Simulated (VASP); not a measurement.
# Mg2FeH6 (Fm-3m) in VASP: further runs

Runs on Mg2FeH6. Level: r2SCAN. Tasks: relaxation of the atoms.

All numbers are computed with VASP 6.6.1; they aren't measurements. Logs are shortened: lines on timing, memory, paths and dates and some standing lists are left out, and cuts for length are marked.

## 1. The cell of the first run

Symmetry: Fm-3m, No. 225, cubic system. The conventional cell has a = 6.229 Å, b = 6.229 Å, c = 6.229 Å, α = 90.00°, β = 90.00°, γ = 90.00°. Within 2.9 Å of Mg (site symmetry -43m) lie 12 H at 2.20 Å and 4 Fe at 2.70 Å. Within 2.0 Å of Fe (site symmetry m-3m) lie 6 H at 1.52 Å. H (site symmetry 4mm) has 1 Fe at 1.52 Å within 2.0 Å.

## 2. Relaxation of the atoms, r2SCAN (6.71 Å³/atom)

POSCAR reads:

```
Mg2FeH6
1.0
    0.0000000000      3.1146281181      3.1146281181
    3.1146281181      0.0000000000      3.1146281181
    3.1146281181      3.1146281181      0.0000000000
Mg Fe H
2 1 6
Direct
    0.2500000000      0.2500000000      0.2500000000
    0.7500000000      0.7500000000      0.7500000000
    0.0000000000      0.0000000000      0.0000000000
    0.7553330425      0.2446669575      0.2446669575
    0.2446669575      0.7553330425      0.2446669575
    0.2446669575      0.7553330425      0.7553330425
    0.7553330425      0.2446669575      0.7553330425
    0.2446669575      0.2446669575      0.7553330425
    0.7553330425      0.7553330425      0.2446669575
```

INCAR.step1 reads:

```
SYSTEM = Mg2FeH6
PREC = Accurate
ENCUT = 520
ISMEAR = 0
SIGMA = 0.02
LREAL = .FALSE.
LASPH = .TRUE.
NELM = 60
GGA = PE
ALGO = Normal
EDIFF = 1E-4
LWAVE = .TRUE.
LCHARG = .FALSE.
```

INCAR.step2 reads:

```
SYSTEM = Mg2FeH6
PREC = Accurate
ENCUT = 520
EDIFF = 1E-7
ISMEAR = 0
SIGMA = 0.02
LREAL = .FALSE.
LASPH = .TRUE.
NELM = 60
ALGO = Normal
ISIF = 2
LWAVE = .FALSE.
LCHARG = .FALSE.
METAGGA = R2SCAN
LMIXTAU = .TRUE.
IBRION = 2
NSW = 50
EDIFFG = -0.01
ISTART = 1
```

KPOINTS reads:

```
Automatic mesh
0
G
  8 8 8
  0 0 0
```

Potentials or basis: VASP PAW PBE potentials, release 64 (Mg, Fe, H).

Launch:

```
$ cat potpaw_PBE.64/Mg/POTCAR potpaw_PBE.64/Fe/POTCAR potpaw_PBE.64/H/POTCAR > POTCAR
$ cp INCAR.step1 INCAR
$ mpirun -np 1 vasp_std > vasp.out
$ cp INCAR.step2 INCAR
$ mpirun -np 1 vasp_std > vasp.out
```

OUTCAR:

```text
SYSTEM = Mg2FeH6
   PREC = Accurate
   ENCUT = 520
   EDIFF = 1E-7
   ISMEAR = 0
   LREAL = .FALSE.
   LASPH = .TRUE.
   NELM = 60
   ISIF = 2
   METAGGA = R2SCAN
   IBRION = 2
   NSW = 50
   EDIFFG = -0.01
   ISTART = 1

 ion  position               nearest neighbor table
   1  0.250  0.250  0.250-   4 2.20   7 2.20   9 2.20   5 2.20   6 2.20   9 2.20   6 2.20   7 2.20
                             8 2.20   4 2.20   5 2.20   8 2.20   3 2.70   3 2.70   3 2.70   3 2.70
   2  0.750  0.750  0.750-   6 2.20   7 2.20   9 2.20   4 2.20   5 2.20   9 2.20   4 2.20   7 2.20
                             8 2.20   5 2.20   6 2.20   8 2.20   3 2.70   3 2.70   3 2.70   3 2.70
   3  0.000  0.000  0.000-   4 1.52   5 1.52   6 1.52   7 1.52   8 1.52   9 1.52   2 2.70   2 2.70
                             2 2.70   1 2.70   1 2.70   1 2.70   2 2.70   1 2.70
   4  0.755  0.245  0.245-   3 1.52   2 2.20   1 2.20   2 2.20   1 2.20
   5  0.245  0.755  0.245-   3 1.52   2 2.20   1 2.20   2 2.20   1 2.20
   6  0.245  0.755  0.755-   3 1.52   2 2.20   2 2.20   1 2.20   1 2.20
   7  0.755  0.245  0.755-   3 1.52   2 2.20   2 2.20   1 2.20   1 2.20
   8  0.245  0.245  0.755-   3 1.52   2 2.20   1 2.20   2 2.20   1 2.20
   9  0.755  0.755  0.245-   3 1.52   2 2.20   2 2.20   1 2.20   1 2.20

  LATTYP: Found a face centered cubic cell.
 ALAT       =     6.2292562362

  Lattice vectors:

 A1 = (   0.0000000000,   3.1146281181,   3.1146281181)
 A2 = (   3.1146281181,   0.0000000000,   3.1146281181)
 A3 = (   3.1146281181,   3.1146281181,   0.0000000000)

Analysis of symmetry for initial positions (statically):
=====================================================================
 Subroutine PRICEL returns:
 Original cell was already a primitive cell.

 Routine SETGRP: Setting up the symmetry group for a
 face centered cubic supercell.

 Subroutine GETGRP returns: Found 48 space group operations
 (whereof 48 operations were pure point group operations)
 out of a pool of 48 trial point group operations.

The static configuration has the point symmetry O_h .

Analysis of symmetry for dynamics (positions and initial velocities):
=====================================================================
 Subroutine PRICEL returns:
 Original cell was already a primitive cell.

 Routine SETGRP: Setting up the symmetry group for a
 face centered cubic supercell.

 Subroutine GETGRP returns: Found 48 space group operations
 (whereof 48 operations were pure point group operations)
 out of a pool of 48 trial point group operations.

The dynamic configuration has the point symmetry O_h .

[... 130 lines left out ...]
   IMIX   =      4    mixing-type and parameters
     AMIX     =   0.40;   BMIX     =  1.00
     AMIX_MAG =   1.60;   BMIX_MAG =  1.00
  volume/ion in A,a.u.               =       6.71        45.31
  Fermi-wavevector in a.u.,A,eV,Ry     =   1.093325  2.066086 16.263868  1.195361
  Thomas-Fermi vector in A             =   2.229609
   LORBIT       =      0    0 simple, 1 ext, 2 COOP (PROOUT), +10 PAW based schemes
   METAGGA = R2SCAN    functional components
   LHFCALC =     F    Hartree Fock is set to
   AEXX    =    0.0000 exact exchange contribution
   IVDW    =     0    specifies the selected vdW correction
   LEPSILON=     F    determine dielectric tensor
   LRPA    =     F    only Hartree local field effects (RPA)
 conjugate gradient relaxation of ions
 non-spin polarized calculation
 Gauss-broadening in eV      SIGMA  =   0.02
  energy-cutoff  :      520.00
  volume of cell :       60.43
 maximum number of plane-waves:      1660
 NGX is ok and might be reduce to    36
   NGX = 17   NGY = 17   NGZ = 17

--------------------------------------- Ionic step        1  -------------------------------------------

 number of electron      18.0000005 magnetization

 Free energy of the ion-electron system (eV)
  ---------------------------------------------------
  ext. energy  EPLUGINS =         0.00000000
  ---------------------------------------------------
  free energy    TOTEN  =       -46.20403114 eV

  energy without entropy =      -46.20403114  energy(sigma->0) =      -46.20403114

------------------------ aborting loop because EDIFF is reached ----------------------------------------

  FORCE on cell =-STRESS in cart. coord.  units (eV):
  Direction    XX          YY          ZZ          XY          YZ          ZX
  --------------------------------------------------------------------------------------
  -------------------------------------------------------------------------------------
  Total        2.4590629      2.4590629      2.4590629     -0.0000000      0.0000000      0.0000000
  in kB       65.1976035     65.1976035     65.1976035     -0.0000000      0.0000000      0.0000000
  external PRESSURE =      65.1976035 kB  Pullay stress =       0.0000000 kB
[... 73 lines left out ...]
--------------------------------------- Ionic step        3  -------------------------------------------

 number of electron      18.0000006 magnetization

 Free energy of the ion-electron system (eV)
  ---------------------------------------------------
  ext. energy  EPLUGINS =         0.00000000
  ---------------------------------------------------
  free energy    TOTEN  =       -46.21234608 eV

  energy without entropy =      -46.21234608  energy(sigma->0) =      -46.21234608

 E-fermi :   2.6415     XC(G=0): -11.0004

 val. band max:        2.5415872612   @ k =  -0.2500   0.5000   0.2500
 cond. band min:       5.0379079099   @ k =   0.5000   0.5000   0.0000
 fundamental gap:      2.4963206486
 Fermi energy:         2.6414516730

 k-point     1 :       0.0000    0.0000    0.0000
  band No.  band energies     occupation
      1      -7.6672      2.00000
      2      -0.6858      2.00000
      3      -0.6858      2.00000
      4       0.2046      2.00000
      5       0.2046      2.00000
      6       0.2046      2.00000
      7       1.7614      2.00000
      8       1.7614      2.00000
      9       1.7614      2.00000
     10       8.6846      0.00000
     11       8.6847      0.00000
     12       8.6986      0.00000
     13       8.6986      0.00000
     14       8.6986      0.00000
[... 377 lines left out ...]
      1      -4.8740      2.00000
      2      -4.2201      2.00000
      3      -1.8049      2.00000
      4      -1.5724      2.00000
      5      -0.3935      2.00000
      6       0.4904      2.00000
      7       2.1900      2.00000
      8       2.2023      2.00000
      9       2.4366      2.00000
     10       6.0667      0.00000
     11       7.1248      0.00000
     12       9.0998      0.00000
     13       9.2831      0.00000
     14      10.8811      0.00000

 [... further k-points ...]
[... 5 lines left out ...]
  --------------------------------------------------------------------------------------
  -------------------------------------------------------------------------------------
  Total        2.0101759      2.0101759      2.0101759      0.0000000      0.0000000     -0.0000000
  in kB       53.2961766     53.2961766     53.2961766      0.0000000      0.0000000     -0.0000000
  external PRESSURE =      53.2961766 kB  Pullay stress =       0.0000000 kB
[... 24 lines left out ...]
  FREE ENERGIE OF THE ION-ELECTRON SYSTEM (eV)
  ---------------------------------------------------
  free  energy   TOTEN  =       -46.2123460839 eV

  energy  without entropy=      -46.2123460839  energy(sigma->0) =      -46.21234608

 reached required accuracy - stopping structural energy minimisation
```

OUTCAR.step1:

```text
SYSTEM = Mg2FeH6
   PREC = Accurate
   ENCUT = 520
   ISMEAR = 0
   LREAL = .FALSE.
   LASPH = .TRUE.
   NELM = 60
[... 659 lines left out ...]
      3.11463      4.70516      3.11463        -0.000000     -0.366885     -0.000000
      3.11463      3.11463      1.52409        -0.000000      0.000000      0.366885
      3.11463      3.11463      4.70516        -0.000000      0.000000     -0.366885
 -----------------------------------------------------------------------------------
    total drift:                                0.000000     -0.000000     -0.000000

  FREE ENERGIE OF THE ION-ELECTRON SYSTEM (eV)
  ---------------------------------------------------
  free  energy   TOTEN  =       -34.0663412495 eV

  energy  without entropy=      -34.0663412495  energy(sigma->0) =      -34.06634125
```

Run time: 8.6 min. Hardware: 1 thread of Intel Xeon 8259CL, shared host; peak memory 0.24 GiB.

Results:

- Free energy: -46.2123 eV
- Energy gained by relaxing: 0.9 meV/atom
- Ionic steps: 3
- Pressure after relaxing: 5.3 GPa
- Band gap on the k mesh: 2.50 eV

Step by step:
| step | energy change (eV) | largest force (eV/Å) | pressure (GPa) |
| --- | --- | --- | --- |
| 1 | 0.0000 | 0.2096 | 6.52 |
| 2 | -0.0078 | 0.0503 | 5.62 |
| 3 | -0.0083 | 0.0011 | 5.33 |

Final structure:
```
CELL_PARAMETERS angstrom
0.00000 3.11463 3.11463
3.11463 0.00000 3.11463
3.11463 3.11463 0.00000
ATOMIC_POSITIONS crystal
Mg 0.25000 0.25000 0.25000
Mg 0.75000 0.75000 0.75000
Fe 0.00000 0.00000 0.00000
H 0.75317 0.24683 0.24683
H 0.24683 0.75317 0.24683
H 0.24683 0.75317 0.75317
H 0.75317 0.24683 0.75317
H 0.24683 0.24683 0.75317
H 0.75317 0.75317 0.24683
```

Caveat: the PAW data sets were made with another functional, which shifts forces and pressure a little.

## 3. Relaxation of the atoms, r2SCAN (7.57 Å³/atom)

This run uses another cell than the first one, of 7.57 Å³/atom.

POSCAR reads:

```
Mg2FeH6
1.0
    0.0000000000      3.2418944471      3.2418944471
    3.2418944471      0.0000000000      3.2418944471
    3.2418944471      3.2418944471      0.0000000000
Mg Fe H
2 1 6
Direct
    0.2500000000      0.2500000000      0.2500000000
    0.7500000000      0.7500000000      0.7500000000
    0.0000000000      0.0000000000      0.0000000000
    0.7587097569      0.2412902431      0.2412902431
    0.2412902431      0.7587097569      0.2412902431
    0.2412902431      0.7587097569      0.7587097569
    0.7587097569      0.2412902431      0.7587097569
    0.2412902431      0.2412902431      0.7587097569
    0.7587097569      0.7587097569      0.2412902431
```

INCAR.step1 reads:

```
ALGO = Normal ; EDIFF = 1E-4
ENCUT = 520 ; GGA = PE
ISMEAR = 0 ; LASPH = T
LCHARG = F ; LREAL = F
LWAVE = T ; NELM = 100
PREC = Accurate ; SIGMA = 0.02
```

INCAR.step2 reads:

```
ALGO = Normal ; EDIFF = 1E-6
EDIFFG = -0.01 ; ENCUT = 520
IBRION = 2 ; ISIF = 2
ISMEAR = 0 ; ISTART = 1
LASPH = T ; LCHARG = F
LMIXTAU = T ; LREAL = F
LWAVE = F ; METAGGA = R2SCAN
NELM = 100 ; NSW = 50
PREC = Accurate ; SIGMA = 0.02
```

KPOINTS reads:

```
k-points
0
Gamma
  8 8 8
```

Potentials or basis: VASP PAW PBE potentials, release 64 (Mg, Fe, H).

Launch:

```
$ cat potpaw_PBE.64/Mg/POTCAR potpaw_PBE.64/Fe/POTCAR potpaw_PBE.64/H/POTCAR > POTCAR
$ cp INCAR.step1 INCAR
$ mpirun -np 1 vasp_std > vasp.out
$ cp INCAR.step2 INCAR
$ mpirun -np 1 vasp_std > vasp.out
```

It took 4.5 min on 1 thread of Intel Xeon 8481C, shared host; peak memory 0.24 GiB.

It converged, with:

```
Free energy               : -46.2073 eV
Energy gained by relaxing : 0.3 meV/atom
Ionic steps               : 3
Pressure after relaxing   : -5.0 GPa
Band gap on the k mesh    : 2.39 eV
```

The path:
| step | energy change (eV) | largest force (eV/Å) | pressure (GPa) |
| --- | --- | --- | --- |
| 1 | 0.0000 | 0.1186 | -5.58 |
| 2 | -0.0028 | 0.0412 | -5.18 |
| 3 | -0.0031 | 0.0019 | -4.97 |

Final structure:
```
Mg Fe H
1.0
     0.00000    3.24189    3.24189
     3.24189    0.00000    3.24189
     3.24189    3.24189    0.00000
Mg Fe H
2 1 6
Cartesian
  1.6209 1.6209 1.6209
  4.8628 4.8628 4.8628
  0.0000 0.0000 0.0000
  1.5559 3.2419 3.2419
  3.2419 1.5559 3.2419
  4.9279 3.2419 3.2419
  3.2419 4.9279 3.2419
  3.2419 3.2419 1.5559
  3.2419 3.2419 4.9279
```

Levels at points of the mesh, in eV from the valence-band top:
| k point | band 5 | band 6 | band 7 | band 8 | band 9 | band 10 | band 11 | band 12 | band 13 | band 14 |
| --- | --- | --- | --- | --- | --- | --- | --- | --- | --- | --- |
| (0.00, 0.00, 0.00) | -2.32 | -2.32 | -0.68 | -0.68 | -0.68 | 5.60 | 5.60 | 5.60 | 5.68 | 5.68 |
| (0.50, 0.00, 0.00) | -2.05 | -2.05 | -0.45 | -0.25 | -0.25 | 3.93 | 3.93 | 4.58 | 5.36 | 7.94 |
| (0.50, 0.50, 0.00) | -3.65 | -2.74 | -1.24 | 0.00 | 0.00 | 2.39 | 4.04 | 6.56 | 8.25 | 9.90 |

Caveat: the PAW data sets were made with another functional, which shifts forces and pressure a little.
